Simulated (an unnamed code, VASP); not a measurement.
# LaH3 (Fm-3m): VASP beside the unnamed code

Aim: how closely do two programs agree when they are given the same cell, functional and k mesh? The cell is taken from a series of runs on this material, whose earlier steps may have relaxed, scaled, displaced or heated it; both programs get it as it stands.

Program: the unnamed code. Level of theory: plane waves, with VASP 6.6.1 beside it; PBE. Results are calculated unless marked as measured.

### Step 1. Set-up

The structure is cubic, space group Fm-3m (No. 225). Conventional cell: a = 5.573 Å, b = 5.573 Å, c = 5.573 Å, α = 90.00°, β = 90.00°, γ = 90.00°. Nearest to La lie 14 H at 2.41 to 2.79 Å. Nearest to H lie 8 H at 2.41 Å and 6 La at 2.79 Å. H has 4 H at 2.41 Å and 4 La at 2.41 Å nearest. Farther neighbours are not listed.

### Step 2. The unnamed code: relaxation of cell and atoms, PBE

The unnamed code runs on its default PAW (the set named soft_2) files.

The relaxed volume is the usual yardstick between codes: in a stiff, nearly cubic crystal its relative difference is about their pressure difference at one cell divided by the bulk modulus.

input.yaml

```yaml
crystal:
  lattice:
    - [0.0, 2.7864794, 2.7864794]
    - [2.7864794, 0.0, 2.7864794]
    - [2.7864794, 2.7864794, 0.0]
  atoms:
    - { symbol: La, position: [0.0, 0.0, 0.0] }
    - { symbol: H, position: [0.5, 0.5, 0.5] }
    - { symbol: H, position: [0.75, 0.75, 0.75] }
    - { symbol: H, position: [0.25, 0.25, 0.25] }
basis:
  ecutwfc: 420
  xc_grid: 2
hamiltonian:
  xc: pbe
kpoints:
  mp_grid: { grid: [12, 12, 12] }
scf:
  occupations: { method: fermi_dirac, width: 0.05 }
  max_iter: 150
output:
  forces: true
  stress: true
relax:
  f_tol: 0.01
  max_steps: 60
  cell: {}
checkpoint:
  write: "../pbe.run"
  compress: false
  write_wavefunctions: false
  write_every: 100000
```

On the command line:

```
dft run input.yaml --threads 1 --pin off --max-ram 2355MiB --backend cpu --events-out ev --progress --plain --runs-dir out
```

Numbers of over 12 decimals in the logs are rounded to 6 here.

Output:

```text
Engine: dft, x86_64-unknown-linux-gnu
Pseudopotentials: kind: paw
Pseudopotential: La, paw, valence charge 11, recommended cutoff 420 eV (normal), La.paw
Pseudopotential: H, paw, valence charge 1, recommended cutoff 420 eV (normal), H.paw
Functional definition: PBE
  parameter kappa = 0.804
  parameter beta = 0.066725
  exchange = pbe_x(kappa = kappa, mu = beta*pi^2/3)
  correlation = pbe_c(beta = beta)
Crystal: 4 atoms, lattice volume = 43.271 Å³
Basis set: ecut = 420 eV, 869 PW (Γ), exchange–correlation on 54×54×54 points (8 copies of the dense FFT grid, shifted against one another)
Bands: 11, of which v1, the nominal top of the filled ones, is band 7 counted from 1 (6 counted from 0)
Symmetry: 48 space group operations
Space group: Fm-3m (ITA 225), of the structure as read, at distance tolerance 3.5e-5 Å
k-points: 72 of 1728
Non-local potential: La, projectors of the file, l = 0: 3, l = 1: 2, l = 2: 2, l = 3: 3
Non-local potential: H, projectors of the file, l = 0: 2, l = 1: 1
PAW form: soft (Blöchl's): semilocal exchange-correlation on the pseudo side does not see the compensation charge
PAW one-centre angular grid: La, 590 points (default); XC on 64 Gauss nodes
PAW one-centre angular grid: H, 110 points (default); XC on 64 Gauss nodes
Initial density: superposition of atomic densities (neutral atoms: chi_scale 0, normalization atom), corrected by the library's trained network
Initial wavefunctions: pseudopotential atomic-orbital guess
Functional: x = pbe(κ = 0.804, μ = 0.219515), c = pbe(β = 0.066725)
SCF iter   1: F=—  HF=-6299.992640 eV  |F-HF|=—  |Δ(HF+E_count)|=         —  Δρ=2.82e-3  dr2=2.41e-3  ethr=1.77e-3  ⟨swp⟩=3.8  Hψ=3666  notcnv=0
preconditioner: auto → none  [insulator: Δε(μ)=0.240 eV  Ē_g=11.863 eV  σ=0.050 eV  W_gap=0.83  n_scr=14 (ndim 8)  ℏωp=19.6 eV  f_vac=0.000  D(μ)=0.06/eV (n_scr^D=0)  ε∞_Penn≈3.7]
SCF iter   2: F=—  HF=-6299.992484 eV  |F-HF|=—  |Δ(HF+E_count)|=   1.55e-4  Δρ=1.09e-3  dr2=1.58e-4  ethr=1.72e-5  ⟨swp⟩=2.6  Hψ=1769  notcnv=0
SCF iter   3: F=—  HF=-6299.992726 eV  |F-HF|=—  |Δ(HF+E_count)|=   2.42e-4  Δρ=3.60e-4  dr2=1.50e-5  ethr=1.13e-6  ⟨swp⟩=2.4  Hψ=1224  notcnv=0
SCF iter   4: F=—  HF=-6299.992758 eV  |F-HF|=—  |Δ(HF+E_count)|=   3.20e-5  Δρ=5.08e-5  dr2=1.48e-6  ethr=1.07e-7  ⟨swp⟩=2.0  Hψ=1233  notcnv=0
iter 5 did not close the SCF: its close was put off for the readings that it lacked (scf_convergence_deferred on its scf_iter line)
SCF iter   5: F=-6299.992758 eV  HF=-6299.992758 eV  |F-HF|=2.12e-8  |Δ(HF+E_count)|=   3.90e-7  Δρ=1.15e-5  dr2=2.27e-8  ethr=1.06e-8  ⟨swp⟩=2.0  Hψ=1190  notcnv=0
SCF iter   6: F=-6299.992758 eV  HF=-6299.992758 eV  |F-HF|=1.08e-9  |Δ(HF+E_count)|=   2.69e-8  Δρ=1.87e-6  dr2=5.03e-10  ethr=1.62e-10  ⟨swp⟩=2.1  Hψ=2621  notcnv=0
SCF 1 converged in 6 iterations: F = -6299.992758 eV  dr2 = 5.03e-10
  greatest PAW one-centre occupation: 0.972 electrons in one spin orbital (limit 2), on the La atom at site 0 (counted from 0), in its partial waves of l = 0
relax step   1: F+E_penalty+E_count = -6299.99275783 eV  Δ(F+E_penalty+E_count) = +0.000e0 eV  max|allowed force component| = 2.711e-19 eV/Å  Δτ_max = 0.0000 Å  P = -0.171 GPa  Ω = 43.271 Å³  (6 SCF iters, dr2 threshold 1.00e-7 eV, accepted)
[...]
relax step   2: F+E_penalty+E_count = -6299.99286313 eV  Δ(F+E_penalty+E_count) = -1.053e-4 eV  max|allowed force component| = 2.674e-18 eV/Å  Δτ_max = 0.0000 Å  P = +0.289 GPa  Ω = 43.021 Å³  energy of the carried Pulay correction = +1.962e-4 eV  (4 SCF iters, dr2 threshold 7.27e-8 eV, rejected (line search))
[...]
relax step   3: F+E_penalty+E_count = -6299.99288059 eV  Δ(F+E_penalty+E_count) = -1.228e-4 eV  max|allowed force component| = 1.590e-18 eV/Å  Δτ_max = 0.0000 Å  P = -0.001 GPa  Ω = 43.178 Å³  energy of the carried Pulay correction = +7.289e-5 eV  (6 SCF iters, accepted)
[...]
relax step   4: F+E_penalty+E_count = -6299.99283044 eV  Δ(F+E_penalty+E_count) = +5.015e-5 eV  max|allowed force component| = 2.241e-18 eV/Å  Δτ_max = 0.0000 Å  P = -0.002 GPa  Ω = 43.178 Å³  stress off target by 2.31e-3 GPa  SCF on the basis re-selected at this cell (its energy is not comparable with the rows above)  (3 SCF iters)
basis re-selected at this cell: Δ(F+E_penalty+E_count) = +5.015e-5 eV, ΔP = -0.001 GPa vs the last step (what re-selecting the basis moved, of the pressure what is left beyond the Pulay correction that the steps carried, after the strain that the cell walked since its last selection, with what the two solves' SCF thresholds leave and, on support functions, any second-order correction that the steps lacked; it is no m [...]
SCF converged after 3 iterations
Free energy (F): -6299.992830 eV
Harris-Foulkes:  -6299.992830 eV  (|F-HF|=1.18e-11)
Internal energy: -6299.992247 eV  (E = F + TS)
E sigma→0 (E₀):  -6299.992539 eV
Entropy (-TS):   -0.000584 eV (-0.146 meV/atom)
Fermi energy:    10.719838 eV
--- Per-component energies (eV) ---
  E_band       = -46.683661
  E_kinetic    = 232.016138
  E_local      = -327.258172  (includes V_loc(G=0)·N_el)
  E_nonlocal   = 100.454658
  E_hartree    = 98.782978
  E_xc         = -166.781147
  E_vxc        = -183.079584  (∫ρ·V_xc dr)
  E_paw        = -5418.611352  (= ΣΔE_a)
  E_vpaw       = -66.379182  (= ΣTr[D̂ρ^β])
  E_aug_tail   = -0.003407  (compensation charges beyond the density's cutoff)
  E_ewald      = -818.591944
  E_smearing   = -0.000584  (= −TS)
  E_closure    = -0.000000  (closes the sum)
  Σ components = -6299.992830   (vs F -6299.992830, Δ=0.00e0)
--- Forces (eV/Å), atoms counted from 1 ---
  atom   1  La    -0.00000000     0.00000000    -0.00000000
  atom   2  H      0.00000000    -0.00000000    -0.00000000
  atom   3  H      0.00000000    -0.00000000    -0.00000000
  atom   4  H     -0.00000000     0.00000000     0.00000000
  max |Σ_I F_I| component: 8.67e-19 eV/Å
--- Stress (GPa, compression-positive) ---
       -0.002310      -0.000000      -0.000000
       -0.000000      -0.002310      -0.000000
       -0.000000       0.000000      -0.002310
  P = ⅓ Tr σ = -0.0023 GPa (-0.023 kbar)
--- Relaxed structure (3 steps of the walk, 2 accepted, 1 SCFs on fresh bases) ---
  F+E_penalty+E_count = -6299.99283044 eV   max|allowed force component| = 2.241e-18 eV/Å   (the final SCF, on the basis selected at the relaxed cell)
  cell:  # Å, volume = 43.1780 Å³
    - [0, 2.784481, 2.784481]
    - [2.784481, 0, 2.784481]
    - [2.784481, 2.784481, 0]
  atoms:
    - { symbol: La, position: [0, 0, 0] }
    - { symbol: H, position: [0.5, 0.5, 0.5] }
    - { symbol: H, position: [0.750000, 0.750000, 0.750000] }
    - { symbol: H, position: [0.25, 0.25, 0.25] }
```

Run time: 2.5 s. Hardware: 1 thread of AMD EPYC 9R45 (Zen 5), shared host; peak memory 0.41 GiB.

The column dr2 measures how far the density is from self-consistency, as an energy; F and HF (Harris–Foulkes) agree once it is small.

### Step 3. VASP: relaxation of cell and atoms, PBE

The same cell, functional, mesh and smearing now go to VASP, with its own data sets.

Lines of VASP's logs that name or quote its potential files are left out.

INCAR

```
PREC = Accurate ; ENCUT = 600
EDIFF = 1E-7 ; ISMEAR = -1
SIGMA = 0.05 ; LREAL = False
LASPH = True ; NELM = 60
ALGO = Normal ; ISIF = 3
LWAVE = False ; LCHARG = False
GGA = PE ; IBRION = 2
NSW = 80 ; EDIFFG = -0.01
```

POSCAR

```
LaH3
1.0
    0.0000000000      2.7864794000      2.7864794000
    2.7864794000      0.0000000000      2.7864794000
    2.7864794000      2.7864794000      0.0000000000
La H
1 3
Direct
    0.0000000000      0.0000000000      0.0000000000
    0.5000000000      0.5000000000      0.5000000000
    0.7500000000      0.7500000000      0.7500000000
    0.2500000000      0.2500000000      0.2500000000
```

KPOINTS

```
Automatic mesh
0
Gamma
  12 12 12
```

The projector-augmented-wave data sets are La and H (PBE family, release 64).

On the command line:

```
mpirun -np 1 vasp_std > vasp.out
```

Output:

```text
[banner, memory and clock lines left out]
POSCAR found type information on POSCAR LaH
 POSCAR found :  2 types and       4 ions
 LDA part: xc-table for (Slater+PW92), standard interpolation
 POSCAR, INCAR and KPOINTS ok, starting setup
 FFT: planning ... GRIDC
 FFT: planning ... GRID_SOFT
 FFT: planning ... GRID
 WAVECAR not read
 entering main loop
N       E                     dE             d eps       ncg     rms          rms(c)
DAV:   1     0.120752032200E+03    0.12075E+03   -0.57611E+03  1584   0.191E+03
DAV:   2    -0.108008622890E+02   -0.13155E+03   -0.12779E+03  2536   0.243E+02
DAV:   3    -0.176608566085E+02   -0.68600E+01   -0.67978E+01  2071   0.998E+01
DAV:   4    -0.180288122422E+02   -0.36796E+00   -0.36743E+00  3104   0.170E+01
DAV:   5    -0.180400674790E+02   -0.11255E-01   -0.11245E-01  2848   0.289E+00    0.552E+00
DAV:   6    -0.174526582481E+02    0.58741E+00   -0.10242E+00  2920   0.807E+00    0.269E+00
DAV:   7    -0.173365460400E+02    0.11611E+00   -0.55987E-01  2696   0.559E+00    0.714E-01
DAV:   8    -0.173400694205E+02   -0.35234E-02   -0.47911E-02  2955   0.287E+00    0.303E-01
DAV:   9    -0.173415414716E+02   -0.14721E-02   -0.21953E-02  2940   0.169E+00    0.199E-01
DAV:  10    -0.173401074590E+02    0.14340E-02   -0.74914E-03  2940   0.940E-01    0.254E-02
DAV:  11    -0.173401144289E+02   -0.69699E-05   -0.30204E-04  3144   0.179E-01    0.118E-02
DAV:  12    -0.173401078588E+02    0.65701E-05   -0.55471E-05  3004   0.837E-02    0.435E-03
DAV:  13    -0.173401077148E+02    0.14398E-06   -0.96353E-07  2984   0.119E-02    0.170E-03
DAV:  14    -0.173401077495E+02   -0.34671E-07   -0.40065E-07  3047   0.611E-03
   1 F= -.17340108E+02 E0= -.17339808E+02  d E =-.173401E+02
       N       E                     dE             d eps       ncg     rms          rms(c)
DAV:   1    -0.173410734124E+02   -0.96570E-03   -0.23583E-02  2815   0.180E+00    0.138E-01
DAV:   2    -0.173403651480E+02    0.70826E-03   -0.21220E-03  2914   0.622E-01    0.505E-02
DAV:   3    -0.173402847985E+02    0.80349E-04   -0.45949E-04  3097   0.248E-01    0.169E-02
DAV:   4    -0.173402878747E+02   -0.30762E-05   -0.43913E-05  2925   0.723E-02    0.546E-03
DAV:   5    -0.173402880593E+02   -0.18456E-06   -0.14138E-05  2941   0.418E-02    0.497E-03
DAV:   6    -0.173402890494E+02   -0.99012E-06   -0.17558E-06  2890   0.187E-02    0.107E-03
DAV:   7    -0.173402892460E+02   -0.19665E-06   -0.23802E-07  3092   0.552E-03    0.260E-04
DAV:   8    -0.173402892166E+02    0.29446E-07   -0.10080E-08  1323   0.161E-03
   2 F= -.17340289E+02 E0= -.17339984E+02  d E =-.181467E-03
[... lines that VASP prints between these steps are left out, but for these:]
 reached required accuracy - stopping structural energy minimisation
```

From OUTCAR (step 3):

```text
 ion  position               nearest neighbor table
   1  0.000  0.000  0.000-
   2  0.500  0.500  0.500-
   3  0.750  0.750  0.750-
   4  0.250  0.250  0.250-

----------------------------------------------------------------------------------------

  volume of cell :      43.2711

  direct lattice vectors                    reciprocal lattice vectors
     0.000000000  2.786479400  2.786479400    -0.179437896  0.179437896  0.179437896
     2.786479400  0.000000000  2.786479400     0.179437896 -0.179437896  0.179437896
     2.786479400  2.786479400  0.000000000     0.179437896  0.179437896 -0.179437896

 Following reciprocal coordinates:
            Coordinates               Weight
  0.000000  0.000000  0.000000      1.000000
  0.083333  0.000000  0.000000      8.000000
  0.166667  0.000000  0.000000      8.000000
  0.250000  0.000000  0.000000      8.000000
  0.333333  0.000000  0.000000      8.000000
  0.416667  0.000000  0.000000      8.000000
  0.500000  0.000000  0.000000      4.000000
  0.083333  0.083333  0.000000      6.000000
  0.166667  0.083333  0.000000     24.000000
  0.250000  0.083333  0.000000     24.000000
  0.333333  0.083333  0.000000     24.000000
  0.416667  0.083333  0.000000     24.000000
  0.500000  0.083333  0.000000     24.000000
 -0.416667  0.083333  0.000000     24.000000
 -0.333333  0.083333  0.000000     24.000000
 -0.250000  0.083333  0.000000     24.000000
 -0.166667  0.083333  0.000000     24.000000
 -0.083333  0.083333  0.000000     12.000000
  0.166667  0.166667  0.000000      6.000000
  0.250000  0.166667  0.000000     24.000000
  0.333333  0.166667  0.000000     24.000000
  0.416667  0.166667  0.000000     24.000000
  0.500000  0.166667  0.000000     24.000000
 -0.416667  0.166667  0.000000     24.000000
 [... further k-points ...]
[...]
5      -0.0367      2.00000
      6       4.4008      2.00000
      7       7.6029      1.98469
      8       8.2125      0.00132
      9       8.2125      0.00132
     10       8.4377      0.00001
     11       9.0409      0.00000

 k-point     9 :       0.1667    0.0833    0.0000
  band No.  band energies     occupation
      1     -25.6073      2.00000
      2      -9.1385      2.00000
      3      -8.9224      2.00000
      4      -8.9110      2.00000
      5       0.3338      2.00000
      6       4.0054      2.00000
      7       6.9574      2.00000
      8       8.3181      0.00016
      9       8.4003      0.00003
     10       8.7868      0.00000
     11       9.0511      0.00000

 k-point    10 :       0.2500    0.0833    0.0000
  band No.  band energies     occupation
      1     -25.5785      2.00000
      2      -9.4072      2.00000
      3      -8.9574      2.00000
      4      -8.9405      2.00000
      5       0.9011      2.00000
      6       3.6025      2.00000
      7       6.2484      2.00000
      8       8.3726      0.00005
      9       8.5664      0.00000
     10       8.8713      0.00000
     11       9.0857      0.00000

 k-point    11 :       0.3333    0.0833    0.0000
  band No.  band energies     occupation
      1     -25.5466      2.00000
      2      -9.6809      2.00000
      3      -8.9884      2.00000
      4      -8.9804      2.00000
      5       1.4567      2.00000
      6       3.4017      2.00000
      7       5.6735      2.00000
      8       8.3071      0.00020
      9       8.5313      0.00000
     10       8.9330      0.00000
     11       9.0986      0.00000

 [... further k-points ...]

------------------------ aborting loop because EDIFF is reached ----------------------------------------

  FORCE on cell =-STRESS in cart. coord.  units (eV):
  Direction    XX          YY          ZZ          XY          YZ          ZX
  --------------------------------------------------------------------------------------
  augment   -42.78912   -42.78912   -42.78912     0.00000     0.00000     0.00000
  -------------------------------------------------------------------------------------
  Total       -0.0207434     -0.0207434     -0.0207434      0.0000000     -0.0000000      0.0000000
  in kB       -0.7705670     -0.7705670     -0.7705670      0.0000000     -0.0000000      0.0000000
  external PRESSURE =      -0.7705670 kB  Pullay stress =       0.0000000 kB

 VOLUME and BASIS-vectors are now :
 -----------------------------------------------------------------------------
  energy-cutoff  :      600.00
  volume of cell :       43.13
      direct lattice vectors                 reciprocal lattice vectors
    -0.000000000  2.783450982  2.783450982    -0.179633126  0.179633126  0.179633126
     2.783450982  0.000000000  2.783450982     0.179633126 -0.179633126  0.179633126
     2.783450982  2.783450982  0.000000000     0.179633126  0.179633126 -0.179633126

 POSITION                                       TOTAL-FORCE (eV/Angst)
 -----------------------------------------------------------------------------------
      2.78345      2.78345      0.00000        -0.000000     -0.000000      0.000000
      2.78345      2.78345      2.78345        -0.000000     -0.000000      0.000000
      4.17518      4.17518      4.17518        -0.000000     -0.000000     -0.000000
      1.39173      1.39173      1.39173         0.000000      0.000000      0.000000
 -----------------------------------------------------------------------------------
    total drift:                                0.000000     -0.000000      0.000000

  FREE ENERGIE OF THE ION-ELECTRON SYSTEM (eV)
  ---------------------------------------------------
  free  energy   TOTEN  =       -17.3402892166 eV

  energy  without entropy=      -17.3396794262  energy(sigma->0) =      -17.33998432

 reached required accuracy - stopping structural energy minimisation

[... 13 further parts left out ...]
```

### Step 4. Side by side

Known differences besides the potentials themselves: the cutoff is 420 eV in the unnamed code and 600 eV in VASP; the unnamed code adds a Pulay correction to the stress that steers its cell, VASP none. Total energies have different zeros and are not compared.

Compared:

```csv
quantity,unnamed code,VASP,difference
volume (Å³),43.18,43.13,+0.11 %
"edge a after relaxation, in the typed setting (Å)",3.938,3.936,+0.04 %
```

### Step 5. Results

```yaml
difference_in_volume_relaxation_of_cell_and_atoms_pbe: 0.11 %
```

In words: The difference in volume is 0.11 % (relaxation of cell and atoms, PBE), within the 1.2 % picked in this series as the mark of a large difference, as far as the stopping tolerances let one tell. How closely two codes agree says nothing of how well the functional describes the real material.

[Lines on the potential files, build, host, timing and source positions are cut from VASP's logs without a mark.]

[Logs are printed without paths, hosts, clocks, repeated set-up lines and the standing remarks that a program may print on its own settings, such as how far it seeks lower states.]

[Hosts, paths, dates, database ids (printed as entryN), source tags and the programs' standing remarks are cut or masked in the printed files.]

[VASP runs that did not converge can be left out without a line of their own.]
